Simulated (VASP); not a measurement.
# HgPd (P4/mmm) in VASP: single point with PBEsol

Aim: the single point of HgPd with PBEsol.

Everything below comes from runs of VASP 6.6.1. Logs are shortened: lines on timing, memory, paths and dates and some standing lists are left out, and cuts for length are marked.

## (1) The cell of the first run

Symmetry: P4/mmm, No. 123, tetragonal system. The conventional cell has a = 3.030 Å, b = 3.030 Å, c = 3.692 Å, α = 90.00°, β = 90.00°, γ = 90.00°. Within 3.7 Å of Hg (site symmetry 4/mmm) lie 8 Pd at 2.83 Å and 6 Hg at 3.03 to 3.69 Å. Pd (site symmetry 4/mmm) has 8 Hg at 2.83 Å and 6 Pd at 3.03 to 3.69 Å within 3.7 Å.

## (2) Single point, PBEsol

Input file INCAR:

```
SYSTEM = HgPd
  PREC = Accurate
  ENCUT = 540
  EDIFF = 1E-6
  ISMEAR = 0
  SIGMA = 0.15
  LREAL = .FALSE.
  LASPH = .TRUE.
  NELM = 120
  ALGO = Normal
  ISIF = 2
  LWAVE = .FALSE.
  LCHARG = .FALSE.
  GGA = PS
  NBANDS = 26
  GGA_COMPAT = .FALSE.
```

Input file KPOINTS:

```
regular mesh
0
G
  16 16 14
  0 0 0
```

Input file POSCAR:

```
HgPd
1.0
    3.0299525574      0.0000000000      0.0000000000
    0.0000000000      3.0299525574      0.0000000000
    0.0000000000      0.0000000000      3.6920000000
Hg Pd
1 1
Direct
    0.0000000000      0.0000000000      0.0000000000
    0.5000000000      0.5000000000      0.5000000000
```

Potentials or basis: VASP PAW PBE potentials, release 64 (Hg_sv_GW, Pd_sv_GW).

On the command line:

```console
$ cat potpaw_PBE.64/Hg_sv_GW/POTCAR potpaw_PBE.64/Pd_sv_GW/POTCAR > POTCAR
$ mpirun -np 1 vasp_std > vasp.out
```

OUTCAR:

```text
SYSTEM = HgPd
   PREC = Accurate
   ENCUT = 540
   EDIFF = 1E-6
   ISMEAR = 0
   LREAL = .FALSE.
   LASPH = .TRUE.
   NELM = 120
   ISIF = 2
   GGA = PS

 ion  position               nearest neighbor table
   1  0.000  0.000  0.000-   2 2.83   2 2.83   2 2.83   2 2.83   2 2.83   2 2.83   2 2.83   2 2.83

   2  0.500  0.500  0.500-   1 2.83   1 2.83   1 2.83   1 2.83   1 2.83   1 2.83   1 2.83   1 2.83

  LATTYP: Found a simple tetragonal cell.
 ALAT       =     3.0299525574
 C/A-ratio  =     1.2185009270

  Lattice vectors:

 A1 = (   3.0299525574,   0.0000000000,   0.0000000000)
 A2 = (   0.0000000000,   3.0299525574,   0.0000000000)
 A3 = (   0.0000000000,   0.0000000000,   3.6920000000)

Analysis of symmetry for initial positions (statically):
=====================================================================
 Subroutine PRICEL returns:
 Original cell was already a primitive cell.

 Routine SETGRP: Setting up the symmetry group for a
 simple tetragonal supercell.

 Subroutine GETGRP returns: Found 16 space group operations
 (whereof 16 operations were pure point group operations)
 out of a pool of 16 trial point group operations.

The static configuration has the point symmetry D_4h.

Analysis of symmetry for dynamics (positions and initial velocities):
=====================================================================
 Subroutine PRICEL returns:
 Original cell was already a primitive cell.

 Routine SETGRP: Setting up the symmetry group for a
 simple tetragonal supercell.

 Subroutine GETGRP returns: Found 16 space group operations
 (whereof 16 operations were pure point group operations)
 out of a pool of 16 trial point group operations.

The dynamic configuration has the point symmetry D_4h.

 Subroutine INISYM returns: Found 16 space group operations
 (whereof 16 operations are pure point group operations),
 and found     1 'primitive' translations

----------------------------------------------------------------------------------------

                                     Primitive cell

  volume of cell :      33.8948

  direct lattice vectors                    reciprocal lattice vectors
     3.029952557  0.000000000  0.000000000     0.330038171  0.000000000  0.000000000
     0.000000000  3.029952557  0.000000000     0.000000000  0.330038171  0.000000000
     0.000000000  0.000000000  3.692000000     0.000000000  0.000000000  0.270855905

  length of vectors
[... 80 lines left out ...]
   ENCUT  =  540.0 eV  39.69 Ry    6.30 a.u.   5.74  5.74  7.00*2*pi/ulx,y,z
   NELM   =    120;   NELMIN=  2; NELMDL= -5     # of ELM steps
   EDIFF  = 0.1E-05   stopping-criterion for ELM
   LREAL  =      F    real-space projection
   EDIFFG = 0.1E-04   stopping-criterion for IOM
   NSW    =      0    number of steps for IOM
   IBRION =     -1    ionic relax: 0-MD 1-quasi-New 2-CG
   NFREE  =      0    steps in history (QN), initial steepest desc. (CG)
   ISIF   =      2    stress and relaxation
   ISYM   =      2    0-nonsym 1-usesym 2-fastsym
   POTIM  = 0.5000    time-step for ionic-motion
   TEBEG  =    0.0;   TEEND  =   0.0 temperature during run
   PSTRESS=    0.0 pullay stress
   NELECT =      38.0000    total number of electrons
   NUPDOWN=      -1.0000    fix difference up-down
   EMIN   =  10.00;   EMAX   =-10.00  energy-range for DOS
   EFERMI =   0.00;   METHOD = LEGACY
   ISMEAR =     0;   SIGMA  =   0.15  broadening in eV -4-tet -1-fermi 0-gaus
   EFERMI_NEDOS =   21; number of points for ismear=-14 and -15
   IALGO  =     38    algorithm
   IMIX   =      4    mixing-type and parameters
     AMIX     =   0.40;   BMIX     =  1.00
     AMIX_MAG =   1.60;   BMIX_MAG =  1.00
  volume/ion in A,a.u.               =      16.95       114.37
  Fermi-wavevector in a.u.,A,eV,Ry     =   1.700689  3.213836 39.352719  2.892343
  Thomas-Fermi vector in A             =   2.780778
   LORBIT       =      0    0 simple, 1 ext, 2 COOP (PROOUT), +10 PAW based schemes
   GGA     = PS    functional components
   LHFCALC =     F    Hartree Fock is set to
   AEXX    =    0.0000 exact exchange contribution
   IVDW    =     0    specifies the selected vdW correction
   LEPSILON=     F    determine dielectric tensor
   LRPA    =     F    only Hartree local field effects (RPA)
 non-spin polarized calculation
 Gauss-broadening in eV      SIGMA  =   0.15
  energy-cutoff  :      540.00
  volume of cell :       33.89
 maximum number of plane-waves:       992
 NGX is ok and might be reduce to    24
   NGX = 11   NGY = 11   NGZ = 13

 number of electron      37.9999997 magnetization

 Free energy of the ion-electron system (eV)
  ---------------------------------------------------
  ext. energy  EPLUGINS =         0.00000000
  ---------------------------------------------------
  free energy    TOTEN  =        -5.58748519 eV

  energy without entropy =       -5.58193845  energy(sigma->0) =       -5.58471182

 E-fermi :   8.4990     XC(G=0): -13.2245

 val. band max:        8.4955054346   @ k =   0.5000   0.4375   0.0000
 cond. band min:       8.5040976806   @ k =   0.5000   0.4375   0.0714
 fundamental gap:      0.0085922460
 Fermi energy:         8.4989828636

 k-point     1 :       0.0000    0.0000    0.0000
  band No.  band energies     occupation
      1    -106.8724      2.00000
      2     -75.6839      2.00000
      3     -55.1521      2.00000
      4     -55.1521      2.00000
      5     -55.1452      2.00000
      6     -41.4806      2.00000
[... 685 lines left out ...]
     25      20.4224      0.00000
     26      21.2430      0.00000

 [... further k-points ...]

------------------------ aborting loop because EDIFF is reached ----------------------------------------

  FORCE on cell =-STRESS in cart. coord.  units (eV):
  Direction    XX          YY          ZZ          XY          YZ          ZX
  --------------------------------------------------------------------------------------
  -------------------------------------------------------------------------------------
  Total       -0.3130361     -0.3130361     -0.1723708      0.0000000      0.0000000     -0.0000000
  in kB      -14.7969312    -14.7969312     -8.1478097      0.0000000      0.0000000     -0.0000000
  external PRESSURE =     -12.5805574 kB  Pullay stress =       0.0000000 kB

 VOLUME and BASIS-vectors are now :
 -----------------------------------------------------------------------------
  energy-cutoff  :      540.00
  volume of cell :       33.89
      direct lattice vectors                 reciprocal lattice vectors
     3.029952557  0.000000000  0.000000000     0.330038171  0.000000000  0.000000000
     0.000000000  3.029952557  0.000000000     0.000000000  0.330038171  0.000000000
     0.000000000  0.000000000  3.692000000     0.000000000  0.000000000  0.270855905

 POSITION                                       TOTAL-FORCE (eV/Angst)
 -----------------------------------------------------------------------------------
      0.00000      0.00000      0.00000         0.000000      0.000000      0.000000
      1.51498      1.51498      1.84600         0.000000      0.000000      0.000000
 -----------------------------------------------------------------------------------
    total drift:                                0.000000      0.000000     -0.000000

  FREE ENERGIE OF THE ION-ELECTRON SYSTEM (eV)
  ---------------------------------------------------
  free  energy   TOTEN  =        -5.5874851940 eV

  energy  without entropy=       -5.5819384492  energy(sigma->0) =       -5.58471182
```

Run time: 1.9 min. Hardware: 1 thread of Intel Xeon 6975P-C (Granite Rapids), shared host; peak memory 0.52 GiB.

What came out:

| Quantity | Value |
| --- | --- |
| Free energy | -5.5875 eV |
| Pressure | -1.3 GPa |
| Band gap on the k mesh | zero (bands 19 and 20 overlap by 3.83 eV) |

Caveat: the PAW data sets were made with another functional, which shifts forces and pressure a little; spin-orbit coupling is left out, which moves the levels of the heavy elements.
